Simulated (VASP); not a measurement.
# LuPd (Pm-3m) in VASP: a series of runs, part 2 of 2

VASP 6.6.1. The steps go on from the part before.

## (3) Electric field gradients, PBEsol (19.12 Å³/atom)

This run uses another cell than the first one, of 19.12 Å³/atom.

Input file INCAR:

```
ALGO     = Normal         # electronic algorithm
EDIFF    = 1E-8           # SCF threshold, eV
ENCUT    = 520            # plane-wave cutoff, eV
GGA      = PS             # functional
ISIF     = 2              # what is computed and relaxed
ISMEAR   = -1             # smearing method
LASPH    = T              # aspherical terms in the spheres
LCHARG   = F              # write CHGCAR
LEFG     = T            
LREAL    = F              # projectors in reciprocal space
LWAVE    = F              # write WAVECAR
NBANDS   = 24             # bands
NELM     = 100            # most SCF steps
PREC     = Accurate       # precision mode
SIGMA    = 0.05           # smearing width, eV
```

Input file KPOINTS:

```
k-points
0
Gamma
  10 10 10
```

Input file POSCAR:

```
LuPd
1.0
    3.3688456935      0.0000000000      0.0000000000
    0.0000000000      3.3688456935      0.0000000000
    0.0000000000      0.0000000000      3.3688456935
Lu Pd
1 1
Direct
    0.0000000000      0.0000000000      0.0000000000
    0.5000000000      0.5000000000      0.5000000000
```

Potentials or basis: VASP PAW PBE potentials, release 64 (Lu, Pd).

The run is started by

```
$ cat potpaw_PBE.64/Lu/POTCAR potpaw_PBE.64/Pd/POTCAR > POTCAR
$ mpirun -np 1 vasp_std > vasp.out
```

OUTCAR:

```text
EDIFF = 1E-8
   ENCUT = 520
   GGA = PS
   ISIF = 2
   ISMEAR = -1
   LASPH = T
   LREAL = F
   NELM = 100
   PREC = Accurate

 ion  position               nearest neighbor table
   1  0.000  0.000  0.000-   2 2.92   2 2.92   2 2.92   2 2.92   2 2.92   2 2.92   2 2.92   2 2.92

   2  0.500  0.500  0.500-   1 2.92   1 2.92   1 2.92   1 2.92   1 2.92   1 2.92   1 2.92   1 2.92

  LATTYP: Found a simple cubic cell.
 ALAT       =     3.3688456935

  Lattice vectors:

 A1 = (   3.3688456935,   0.0000000000,   0.0000000000)
 A2 = (   0.0000000000,   3.3688456935,   0.0000000000)
 A3 = (   0.0000000000,   0.0000000000,   3.3688456935)

Analysis of symmetry for initial positions (statically):
=====================================================================
 Subroutine PRICEL returns:
 Original cell was already a primitive cell.

 Routine SETGRP: Setting up the symmetry group for a
 simple cubic supercell.

 Subroutine GETGRP returns: Found 48 space group operations
 (whereof 48 operations were pure point group operations)
 out of a pool of 48 trial point group operations.

The static configuration has the point symmetry O_h .

Analysis of symmetry for dynamics (positions and initial velocities):
=====================================================================
 Subroutine PRICEL returns:
 Original cell was already a primitive cell.

 Routine SETGRP: Setting up the symmetry group for a
 simple cubic supercell.

 Subroutine GETGRP returns: Found 48 space group operations
 (whereof 48 operations were pure point group operations)
 out of a pool of 48 trial point group operations.

The dynamic configuration has the point symmetry O_h .

[... 155 lines left out ...]
      1     -50.1036      2.00000
      2     -20.6507      2.00000
      3     -20.6507      2.00000
      4     -20.6507      2.00000
      5      -1.2738      2.00000
      6       1.1830      2.00000
[... 637 lines left out ...]
     23      12.8386      0.00000
     24      16.7167      0.00000

 [... further k-points ...]

------------------------ aborting loop because EDIFF is reached ----------------------------------------

  FORCE on cell =-STRESS in cart. coord.  units (eV):
  Direction    XX          YY          ZZ          XY          YZ          ZX
  --------------------------------------------------------------------------------------
  -------------------------------------------------------------------------------------
  Total        0.6227834      0.6227834      0.6227834      0.0000000      0.0000000     -0.0000000
  in kB       26.0978228     26.0978228     26.0978228      0.0000000      0.0000000     -0.0000000
  external PRESSURE =      26.0978228 kB  Pullay stress =       0.0000000 kB

 VOLUME and BASIS-vectors are now :
 -----------------------------------------------------------------------------
  energy-cutoff  :      520.00
  volume of cell :       38.23
      direct lattice vectors                 reciprocal lattice vectors
     3.368845693  0.000000000  0.000000000     0.296837579  0.000000000  0.000000000
     0.000000000  3.368845693  0.000000000     0.000000000  0.296837579  0.000000000
     0.000000000  0.000000000  3.368845693     0.000000000  0.000000000  0.296837579

 POSITION                                       TOTAL-FORCE (eV/Angst)
 -----------------------------------------------------------------------------------
      0.00000      0.00000      0.00000         0.000000      0.000000      0.000000
      1.68442      1.68442      1.68442         0.000000      0.000000      0.000000
 -----------------------------------------------------------------------------------
    total drift:                               -0.000000      0.000000      0.000000

  FREE ENERGIE OF THE ION-ELECTRON SYSTEM (eV)
  ---------------------------------------------------
  free  energy   TOTEN  =       -12.6945949773 eV

  energy  without entropy=      -12.6802668726  energy(sigma->0) =      -12.68743092

 Electric field gradients (V/A^2)
---------------------------------------------------------------------
 ion       V_xx      V_yy      V_zz      V_xy      V_xz      V_yz
---------------------------------------------------------------------
   1      -0.000    -0.000    -0.000    -0.000    -0.000    -0.000
   2      -0.000     0.000     0.000     0.000     0.000     0.000
---------------------------------------------------------------------

 Electric field gradients after diagonalization (V/A^2)
 (convention: |V_zz| > |V_xx| > |V_yy|)
----------------------------------------------------------------------
 ion       V_xx      V_yy      V_zz     asymmetry (V_yy - V_xx)/ V_zz
----------------------------------------------------------------------
   1      -0.000    -0.000    -0.000      -0.235
   2      -0.000     0.000     0.000       0.014
----------------------------------------------------------------------

           NMR quadrupolar parameters

 Cq : quadrupolar parameter    Cq=e*Q*V_zz/h
 eta: asymmetry parameters     (V_yy - V_xx)/ V_zz
 Q  : nuclear electric quadrupole moment in mb (millibarn)
----------------------------------------------------------------------
 ion       Cq(MHz)       eta       Q (mb)
----------------------------------------------------------------------
   1      -0.000      -0.235       1.000
   2       0.000       0.014       1.000
----------------------------------------------------------------------
```

Wall time 38 s (1 thread of Intel Xeon 6975P-C (Granite Rapids), shared host); peak memory 0.21 GiB.

What came out:

| Item | Value |
| --- | --- |
| Free energy | -12.6946 eV |
| Pressure | 2.6 GPa |
| Band gap on the k mesh | zero (an odd number of electrons rules out a gap without spin polarisation) |
| Largest electric field gradient by atom | under 0.05 V/Å² on every atom |

Levels at points of the mesh, in eV from the Fermi level:
```csv
k point,band 14,band 15,band 16,band 17,band 18,band 19,band 20,band 21
"(0.00, 0.00, 0.00)",-4.80,-3.00,-3.00,-3.00,1.71,1.71,6.05,6.05
"(0.50, 0.00, 0.00)",-3.77,-3.09,-3.09,-2.64,-0.86,0.30,2.27,2.27
"(0.50, 0.50, 0.00)",-3.77,-3.77,-2.16,-0.82,0.93,0.93,2.19,5.13
"(0.50, 0.50, 0.50)",-3.80,-2.12,-2.12,-1.34,-1.34,-1.34,4.58,7.31
```

Caveat: the PAW data sets were made with another functional, which shifts forces and pressure a little; spin-orbit coupling is left out, which moves the levels of the heavy elements.
